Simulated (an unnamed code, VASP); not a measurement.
# AlRu: VASP beside the unnamed code, part 2 of 2

Wanted: the spread between two codes on one cell, functional and k mesh. The cell is taken from a series of runs on this material, whose earlier steps may have relaxed, scaled, displaced or heated it; both programs get it as it stands.

VASP 6.6.1 and the unnamed code.

So far: The starting structure; VASP: zone-centre phonons, PBEsol.

### 3. The unnamed code: zone-centre phonons, PBEsol

Level of this step: the unnamed code beside VASP: Kohn-Sham DFT, plane waves, PBEsol (unnamed code).

The unnamed code runs on its PAW soft_1 files.

The same cell, functional, mesh and smearing now go to the unnamed code, which takes its cutoff from its data sets.

Contents of input.yaml:

```yaml
crystal:
  lattice:
    - [2.9498565421, -0.0333702229, 0.0]
    - [-0.0333702229, 2.9498565421, 0.0]
    - [0.0, 0.0, 3.0028112254]
  atoms:
    - { symbol: Al, position: [0.0, 0.0, 0.0] }
    - { symbol: Ru, position: [0.5, 0.5, 0.5] }
kpoints:
  mp_grid: { grid: [16, 16, 16] }
hamiltonian:
  xc: pbesol
  pseudopotentials: { kind: paw, paw: { folder: soft_1 }, xc_functional: pbe }
scf:
  occupations: { method: methfessel_paxton, width: 0.2 }
output:
  eigenvalues: true
phonons:
  method: dfpt
```

Started as:

```
$ dft run input.yaml --threads 4 --pin off --max-ram 10240MiB --backend cpu --events-out ev --progress --plain --runs-dir out
```

Numbers of over 12 decimals in the logs are rounded to 6 here.

The log of the run:

```text
zone centre: on kpoints.mp_grid the ground state, and the responses unless they are solved on pairs of k-points, stand on 1170 of the mesh's 4096 k-points, reduced under 4 symmetry operations, with k and −k counted as one. Each operation leaves every solved displacement unchanged or reverses it
Engine: dft, x86_64-unknown-linux-gnu
Pseudopotentials: kind: paw
Pseudopotential: Al, paw, valence charge 3, recommended cutoff 420 eV (normal), soft_1/Al.paw
Pseudopotential: Ru, paw, valence charge 16, recommended cutoff 420 eV (normal), soft_1/Ru.paw
Functional definition: PBEsol
  exchange = pbesol_x
  correlation = pbesol_c
Crystal: 2 atoms, lattice volume = 26.126 Å³
Basis set: ecut = 420 eV, 487 PW (Γ), exchange–correlation on 40×40×48 points (8 copies of the dense FFT grid, shifted against one another)
Bands: 14, of which v1, the nominal top of the filled ones, is band 10 counted from 1 (9 counted from 0)
Symmetry: 8 space group operations
k-points: 1170 of 4096 (irreducible under 4 space group operations)
Non-local potential: Al, projectors of the file, l = 0: 2, l = 1: 2, l = 2: 1
Non-local potential: Ru, projectors of the file, l = 0: 3, l = 1: 2, l = 2: 2, l = 3: 1
PAW form: soft (Blöchl's): semilocal exchange-correlation on the pseudo side does not see the compensation charge
PAW frozen core: Al, regenerated for the run's functional, and the local potential with it (the file was generated under x = pbe(κ = 0.804, μ = 0.219515), c = pbe(β = 0.066725))
PAW frozen core: Ru, regenerated for the run's functional, and the local potential with it (the file was generated under x = pbe(κ = 0.804, μ = 0.219515), c = pbe(β = 0.066725))
PAW one-centre angular grid: Al, 110 points (default); XC on 64 Gauss nodes
PAW one-centre angular grid: Ru, 590 points (default); XC on 64 Gauss nodes
Initial density: superposition of atomic densities (chi_scale 0.1, normalization cell, long waves kept (reshape's long-wave potential 0.00 eV rms))
Initial wavefunctions: pseudopotential atomic-orbital guess
Functional: x = pbesol(κ = 0.804, μ = 0.123457), c = pbesol(β = 0.046)
SCF iter   1: F=—  HF=-6343.369536 eV  |F-HF|=—  |Δ(HF+E_count)|=         —  Δρ=1.17e-1  dr2=4.22e0  ethr=3.10e-3  ⟨swp⟩=4.8  Hψ=78309  notcnv=0
preconditioner: auto → none  [metal: Δε(μ)=0.008 eV  Ē_g=8.966 eV  σ=0.200 eV  W_gap=0.03  n_scr=6 (ndim 8)  ℏωp=24.1 eV  f_vac=0.000  D(μ)=1.39/eV (n_scr^D=18)  sad-step TF]
SCF iter   2: F=—  HF=-6342.706941 eV  |F-HF|=—  |Δ(HF+E_count)|=   6.63e-1  S|Δr|=    0.00e0  Δρ=6.96e-2  dr2=1.56e0  ethr=3.10e-3  ⟨swp⟩=3.0  Hψ=37581  notcnv=0  defer=77
SCF iter   3: F=—  HF=-6342.339778 eV  |F-HF|=—  |Δ(HF+E_count)|=   3.67e-1  S|Δr|=    0.00e0  Δρ=3.86e-3  dr2=3.64e-3  ethr=3.10e-3  ⟨swp⟩=2.1  Hψ=27648  notcnv=0  defer=77
SCF iter   4: F=—  HF=-6342.339276 eV  |F-HF|=—  |Δ(HF+E_count)|=   5.01e-4  S|Δr|=    0.00e0  Δρ=4.57e-4  dr2=1.08e-5  ethr=1.92e-5  ⟨swp⟩=1.7  Hψ=28117  notcnv=0  defer=77
SCF iter   5: F=—  HF=-6342.339287 eV  |F-HF|=—  |Δ(HF+E_count)|=   1.11e-5  S|Δr|=    0.00e0  Δρ=1.24e-4  dr2=2.99e-6  ethr=5.68e-8  ⟨swp⟩=2.0  Hψ=27467  notcnv=0  defer=77
SCF iter   6: F=—  HF=-6342.339286 eV  |F-HF|=—  |Δ(HF+E_count)|=   1.29e-6  S|Δr|=    0.00e0  Δρ=1.68e-5  dr2=5.14e-8  ethr=1.57e-8  ⟨swp⟩=2.6  Hψ=26144  notcnv=0  defer=77
SCF iter   7: F=—  HF=-6342.339284 eV  |F-HF|=—  |Δ(HF+E_count)|=   1.97e-6  S|Δr|=    0.00e0  Δρ=5.09e-6  dr2=5.78e-9  ethr=2.71e-10  ⟨swp⟩=2.9  Hψ=29229  notcnv=0  defer=77
SCF iter   8: F=—  HF=-6342.339284 eV  |F-HF|=—  |Δ(HF+E_count)|=   2.03e-9  S|Δr|=    0.00e0  Δρ=3.27e-7  dr2=1.39e-11  ethr=3.04e-11  ⟨swp⟩=2.8  Hψ=26756  notcnv=0  defer=77
SCF iter   9: F=-6342.339284 eV  HF=-6342.339284 eV  |F-HF|=9.09e-13  |Δ(HF+E_count)|=  6.37e-12  S|Δr|=    0.00e0  Δρ=5.73e-8  dr2=3.77e-13  ethr=1.00e-12  ⟨swp⟩=5.4  Hψ=60901  notcnv=0
the search or the solves at the SCF's close seem to have found levels that the self-consistency loop had missed (the run counts 1). By its estimate they hold under 1e-12 electrons; where the run keeps them, the occupations were computed again with them
SCF 1 converged in 9 iterations: F = -6342.339284 eV  dr2 = 3.77e-13
  greatest PAW one-centre occupation: 1.000 electrons in one spin orbital (limit 2), on the Ru atom at site 1 (counted from 0), in its partial waves of l = 0
DFPT response loops at Γ: preconditioner auto → Kerker (q_TF=auto, 2.587 Å⁻¹) (partly filled bands, converged f_vac=0.000); β = 1.00, the filter's whole step (`scf.mixing.beta` (0.50) is not read by the response loops under this deck's `scf.mixing.preconditioner`; to damp them name `kerker` or `kerker_dos`, under which they read `scf.mixing.beta`, and type it under 1.00, their step now; both keys bind the ground state too); Broyden in place of MSR1
SCF converged after 9 iterations
Stability not checked: this state was not tested for a lower state beside it, because cold or Methfessel-Paxton smearing, or corrected tetrahedra, fill the levels in a way that the test cannot read (fill_not_monotonic; see scf.lower_state_search)
Free energy (F): -6342.339284 eV
Harris-Foulkes:  -6342.339284 eV  (|F-HF|=9.09e-13)
Internal energy: -6342.338040 eV  (E = F + TS)
E sigma→0 (E₀):  -6342.338973 eV
Entropy (-TS):   -0.001244 eV (-0.622 meV/atom)
Fermi energy:    16.375787 eV
--- Per-component energies (eV) ---
  E_band       = -115.639462
  E_kinetic    = 489.261940
  E_local      = -1789.355851  (includes V_loc(G=0)·N_el)
  E_nonlocal   = 427.600787
  E_hartree    = 648.325317
  E_xc         = -208.707834
  E_vxc        = -246.726573  (∫ρ·V_xc dr)
  E_paw        = -3898.697679  (= ΣΔE_a)
  E_vpaw       = -293.071044  (= ΣTr[D̂ρ^β])
  E_aug_tail   = 0.000651  (compensation charges beyond the density's cutoff)
  E_ewald      = -2011.037808
  E_core_change = 0.272436  (= ΣΔE_core)
  E_smearing   = -0.001244  (= −TS)
  E_closure    = 0.000000  (closes the sum)
  Σ components = -6342.339284   (vs F -6342.339284, Δ=0.00e0)
--- Band table (eV; the first three rows and the last of 1170) ---
  k-point 0: bands = [... 6 lower, 12.6394, 16.4646, 16.5769, 16.6300, 22.1805, 22.7181, 22.7491, 27.4212]
  k-point 1: bands = [... 6 lower, 12.6652, 16.3716, 16.4873, 16.6388, 21.8314, 22.8724, 22.8947, 27.2378]
  k-point 2: bands = [... 6 lower, 12.7400, 16.1253, 16.2494, 16.6642, 21.0278, 23.3006, 23.3020, 26.7501]
  k-point 1169: bands = [... 6 lower, 11.6453, 17.9773, 18.1133, 19.0890, 20.3665, 20.4657, 20.7487, 24.9326]
--- Phonons (Γ-DFPT): 4 representative perturbations + reference, on 1170 of 4096 k-points (Σ response iterations 12) ---
  k mesh reduced under 4 symmetry operations, with k and −k counted as one. Each operation leaves every solved displacement unchanged or reverses it
  ASR residual: 3.706e-5 → 0.000e0 eV/Å²; symmetrization residual: 1.292e-6 eV/Å²
  ASR residual per site (eV/Å²): 5.52e-6 3.71e-5
  Γ frequencies (cm⁻¹): 0.00 0.00 0.00 309.64 330.15 340.81
  non-analytic LO–TO correction: not included (Born effective charges unavailable; polar crystals: no LO–TO splitting at Γ)
```

Wall time 28 s (4 threads of Intel Xeon Platinum 8488C (Sapphire Rapids), shared host); peak memory 1.4 GiB.

In the SCF lines HF is the Harris–Foulkes energy and dr2 the Hartree energy of the density residual, in eV; the loop may stop once dr2 is under the threshold and the program's other checks hold. Hψ counts applications of the Hamiltonian.

### 4. Side by side

Known differences besides the potentials themselves: the data sets hold 19 valence electrons in the unnamed code (on its PAW soft_1 files) and 17 in VASP; the cutoff is 420 eV in the unnamed code and 500 eV in VASP; the unnamed code makes its cores anew for this functional, VASP keeps those of its PBE data sets. Total energies have different zeros and are not compared.

Both answers:

| quantity | unnamed code | VASP | difference |
| --- | --- | --- | --- |
| optical mode 1 (cm⁻¹) | 309.6 | 311.2 | -0.49 % |
| optical mode 2 (cm⁻¹) | 330.1 | 331.9 | -0.53 % |
| optical mode 3 (cm⁻¹) | 340.8 | 342.6 | -0.51 % |

Modes are paired by rising frequency, not by their patterns, so a pair may set unlike modes beside each other; they are those without the splitting of longitudinal modes.

### 5. Outcome

* r.m.s. difference of the optical zone-centre modes, each program's sorted by frequency (zone-centre phonons, PBEsol): 1.7 cm⁻¹
* difference in optical mode 2 (zone-centre phonons, PBEsol): -0.5 %

In words: The r.m.s. difference of the optical zone-centre modes, each program's sorted by frequency is 1.7 cm⁻¹ (zone-centre phonons, PBEsol). The data sets hold unlike numbers of valence electrons (19 in the unnamed code and 17 in VASP), so part of the differences may come from the potentials. Among the rows given in per cent, the largest difference of the zone-centre phonons, PBEsol pair is in optical mode 2, -0.5 %. How closely two codes agree says nothing of how well the functional describes the real material.

[Lines on the potential files, build, host, timing and source positions are cut from VASP's logs without a mark.]

[Logs are printed without paths, hosts, clocks, repeated set-up lines and the standing remarks that a program may print on its own settings, such as how far it seeks lower states.]

[Hosts, paths, dates, database ids (printed as entryN), source tags and the programs' standing remarks are cut or masked in the printed files.]

[VASP runs that did not converge can be left out without a line of their own.]
